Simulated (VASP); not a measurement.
# ScIr (Pm-3m) in VASP: vibrations by perturbation theory with PBEsol

Aim: the vibrations by perturbation theory of ScIr with PBEsol.

Everything below comes from runs of VASP 6.6.1. Logs are shortened: lines on timing, memory, paths and dates and some standing lists are left out, and cuts for length are marked.

## Step 1: The cell of the first run

The structure is cubic, space group Pm-3m (No. 221). The conventional cell has a = 3.221 Å, b = 3.221 Å, c = 3.221 Å, α = 90.00°, β = 90.00°, γ = 90.00°. Within 3.7 Å of Sc (site symmetry m-3m) lie 8 Ir at 2.79 Å and 6 Sc at 3.22 Å. Ir (site symmetry m-3m) has 8 Sc at 2.79 Å and 6 Ir at 3.22 Å within 3.7 Å.

## Step 2: Vibrations by perturbation theory, PBEsol (16.71 Å³/atom)

INCAR reads:

```
SYSTEM = ScIr
PREC = Accurate ; ENCUT = 500
EDIFF = 1E-8 ; ISMEAR = -1
SIGMA = 0.1 ; LREAL = .FALSE.
LASPH = .TRUE. ; NELM = 120
ALGO = Normal ; ISIF = 2
LWAVE = .FALSE. ; LCHARG = .FALSE.
GGA = PS ; IBRION = 8
NSW = 1 ; GGA_COMPAT = .FALSE.
```

KPOINTS reads:

```
Automatic mesh
0
G
  10 10 10
  0 0 0
```

POSCAR reads:

```
ScIr
1.0
    3.2208857371      0.0000000000      0.0000000000
    0.0000000000      3.2208857371      0.0000000000
    0.0000000000      0.0000000000      3.2208857371
Sc Ir
1 1
Direct
    0.5000000000      0.5000000000      0.5000000000
    0.0000000000      0.0000000000      0.0000000000
```

Potentials or basis: VASP PAW PBE potentials, release 64 (Sc_sv, Ir).

On the command line:

```sh
$ cat potpaw_PBE.64/Sc_sv/POTCAR potpaw_PBE.64/Ir/POTCAR > POTCAR
$ mpirun -np 1 vasp_std > vasp.out
```

OUTCAR:

```text
SYSTEM = ScIr
   PREC = Accurate
   ENCUT = 500
   EDIFF = 1E-8
   ISMEAR = -1
   LREAL = .FALSE.
   LASPH = .TRUE.
   NELM = 120
   ISIF = 2
   GGA = PS
   IBRION = 8
   NSW = 1

 ion  position               nearest neighbor table
   1  0.500  0.500  0.500-   2 2.79   2 2.79   2 2.79   2 2.79   2 2.79   2 2.79   2 2.79   2 2.79

   2  0.000  0.000  0.000-   1 2.79   1 2.79   1 2.79   1 2.79   1 2.79   1 2.79   1 2.79   1 2.79

  LATTYP: Found a simple cubic cell.
 ALAT       =     3.2208857371

  Lattice vectors:

 A1 = (   3.2208857371,   0.0000000000,   0.0000000000)
 A2 = (   0.0000000000,   3.2208857371,   0.0000000000)
 A3 = (   0.0000000000,   0.0000000000,   3.2208857371)

Analysis of symmetry for initial positions (statically):
=====================================================================
 Subroutine PRICEL returns:
 Original cell was already a primitive cell.

 Routine SETGRP: Setting up the symmetry group for a
 simple cubic supercell.

 Subroutine GETGRP returns: Found 48 space group operations
 (whereof 48 operations were pure point group operations)
 out of a pool of 48 trial point group operations.

The static configuration has the point symmetry O_h .

Analysis of symmetry for dynamics (positions and initial velocities):
=====================================================================
 Subroutine PRICEL returns:
 Original cell was already a primitive cell.

 Routine SETGRP: Setting up the symmetry group for a
 simple cubic supercell.

 Subroutine GETGRP returns: Found 48 space group operations
 (whereof 48 operations were pure point group operations)
 out of a pool of 48 trial point group operations.

The dynamic configuration has the point symmetry O_h .

 Subroutine INISYM returns: Found 48 space group operations
 (whereof 48 operations are pure point group operations),
 and found     1 'primitive' translations

----------------------------------------------------------------------------------------

[... 568 lines left out ...]

 VOLUME and BASIS-vectors are now :
 -----------------------------------------------------------------------------
  energy-cutoff  :      500.00
  volume of cell :       33.41
      direct lattice vectors                 reciprocal lattice vectors
     3.220885737  0.000000000  0.000000000     0.310473603  0.000000000  0.000000000
     0.000000000  3.220885737  0.000000000     0.000000000  0.310473603  0.000000000
     0.000000000  0.000000000  3.220885737     0.000000000  0.000000000  0.310473603

 POSITION                                       TOTAL-FORCE (eV/Angst)
 -----------------------------------------------------------------------------------
      1.61044      1.61044      1.61044         0.000000      0.000000      0.000000
      0.00000      0.00000      0.00000         0.000000      0.000000      0.000000
 -----------------------------------------------------------------------------------
    total drift:                                0.000000      0.000000     -0.000000

  FREE ENERGIE OF THE ION-ELECTRON SYSTEM (eV)
  ---------------------------------------------------
  free  energy   TOTEN  =       -18.4316494687 eV

  energy  without entropy=      -18.4025631497  energy(sigma->0) =      -18.41710631

[... ionic steps 2 to 3 ...]

--------------------------------------- Ionic step        4  -------------------------------------------

------------------------ aborting loop because EDIFF is reached ----------------------------------------

[... ionic steps 5 to 6 ...]

--------------------------------------- Ionic step        7  -------------------------------------------

 Free energy of the ion-electron system (eV)
  ---------------------------------------------------
  ---------------------------------------------------
  free energy    TOTEN  =        -0.19163326 eV

  energy without entropy =       -0.19163328

------------------------ aborting loop because EDIFF is reached ----------------------------------------

 INTERNAL STRAIN TENSOR  FOR ION    2  DIRECTION 1   (eV/Angst):
 -----------------------------------------------------------------------------
     0.04466 -0.00000  0.00000
    -0.00000 -0.00574  0.00000
     0.00000  0.00000 -0.00574

 INTERNAL STRAIN TENSOR FOR ION    2 for displacements in x,y,z  (eV/Angst):
          X           Y           Z          XY          YZ          ZX
  --------------------------------------------------------------------------------
  x     0.00000     0.00000     0.00000     0.00000     0.00000     0.00000
  y     0.00000     0.00000     0.00000     0.00000     0.00000     0.00000
  z     0.00000     0.00000     0.00000     0.00000     0.00000     0.00000

 SECOND DERIVATIVES (NOT SYMMETRIZED)
 ------------------------------------
               1X          1Y          1Z          2X          2Y          2Z
  1X    -5.453410    0.000000   -0.000000    5.453410   -0.000000    0.000000
  1Y     0.000000   -5.453410    0.000000   -0.000000    5.453410   -0.000000
  1Z     0.000000   -0.000000   -5.453410   -0.000000    0.000000    5.453410
  2X     5.450193   -0.000000    0.000000   -5.450193    0.000000   -0.000000
  2Y    -0.000000    5.450193    0.000000    0.000000   -5.450193    0.000000
  2Z     0.000000    0.000000    5.450193   -0.000000   -0.000000   -5.450193

 Eigenvectors and eigenvalues of the dynamical matrix
 ----------------------------------------------------

   1 f  =    6.047874 THz    37.999916 2PiTHz  201.735375 cm-1    25.011988 meV
             X         Y         Z           dx          dy          dz
      1.610443  1.610443  1.610443    -0.900302   -0.000000    0.000000
      0.000000  0.000000  0.000000     0.435266    0.000000    0.000000
[... 21 lines left out ...]
   6 f/i=    0.000699 THz     0.004393 2PiTHz    0.023324 cm-1     0.002892 meV
             X         Y         Z           dx          dy          dz
      1.610443  1.610443  1.610443    -0.435266   -0.000000    0.000000
      0.000000  0.000000  0.000000    -0.900302    0.000000    0.000000

--------------------------------------------------------------------------------------------------------

 ELASTIC MODULI CONTR FROM IONIC RELAXATION (kBar)
 Direction    XX          YY          ZZ          XY          YZ          ZX
 --------------------------------------------------------------------------------
 XX           0.0000      0.0000      0.0000      0.0000      0.0000      0.0000
 YY           0.0000      0.0000      0.0000      0.0000      0.0000      0.0000
 ZZ           0.0000      0.0000      0.0000      0.0000      0.0000      0.0000
 XY           0.0000      0.0000      0.0000      0.0000      0.0000      0.0000
 YZ           0.0000      0.0000      0.0000      0.0000      0.0000      0.0000
 ZX           0.0000      0.0000      0.0000      0.0000      0.0000      0.0000
 --------------------------------------------------------------------------------
```

OSZICAR:

```text
N       E                     dE             d eps       ncg     rms          rms(c)
DAV:   1     0.223091273627E+03    0.22309E+03   -0.98297E+03  1624   0.149E+03
DAV:   2    -0.336195726327E+01   -0.22645E+03   -0.22166E+03  1602   0.471E+02
[... 50 lines left out ...]
RMM:   9    -0.191633082077E+00    0.74426E-06   -0.47380E-08  5997   0.186E-03    0.111E-04
RMM:  10    -0.191633020736E+00    0.61341E-07   -0.14505E-08  6756   0.634E-04    0.617E-05
RMM:  11    -0.191633291182E+00   -0.27045E-06   -0.31488E-09  6690   0.279E-04    0.164E-05
RMM:  12    -0.191633235555E+00    0.55627E-07   -0.23420E-09  6716   0.126E-04    0.821E-06
RMM:  13    -0.191633258447E+00   -0.22891E-07   -0.22006E-09  6969   0.954E-05    0.159E-06
RMM:  14    -0.191633255079E+00    0.33679E-08   -0.21415E-09  6300   0.851E-05    0.892E-07
 Linear response finished
```

stdout:

```text
POSCAR found type information on POSCAR ScIr
 POSCAR found :  2 types and       2 ions
 scaLAPACK will be used
 -----------------------------------------------------------------------------
|                                                                             |
|                                                                             |
|     You enforced a specific xc type in the INCAR file but a different       |
|     I HOPE YOU KNOW WHAT YOU ARE DOING!                                     |
|                                                                             |
 -----------------------------------------------------------------------------

 LDA part: xc-table for (Slater+PW92), standard interpolation
 POSCAR, INCAR and KPOINTS ok, starting setup
 FFT: planning ... GRIDC
 FFT: planning ... GRID_SOFT
 FFT: planning ... GRID
 WAVECAR not read
 entering main loop
 Linear response reoptimize wavefunctions to high precision
 Linear response DOF=           2
 Linear response progress:
 first order change of Fermi-energy  -0.12602E-02
 force on displaced ion       1 direction 1 :  -5.453   0.000  -0.000
 Linear response progress:
 first order change of Fermi-energy   0.23788E-02
 force on displaced ion       2 direction 1 :  -5.450   0.000  -0.000
 Linear response finished
```

Run time: 5 min. Hardware: 1 thread of Intel Xeon 8481C, shared host; peak memory 0.28 GiB.

What came out:

```
Highest phonon frequency at Γ : 202 cm⁻¹
```

Phonon frequencies in cm⁻¹ (negative: imaginary):
```csv
q point,frequencies
"(0.000, 0.000, 0.000)",0 0 0 202 202 202
```

Caveat: the cell stands under pressure or tension, which shifts response properties; the PAW data sets were made with another functional, which shifts forces and pressure a little; spin-orbit coupling is left out, which moves the levels of the heavy elements.
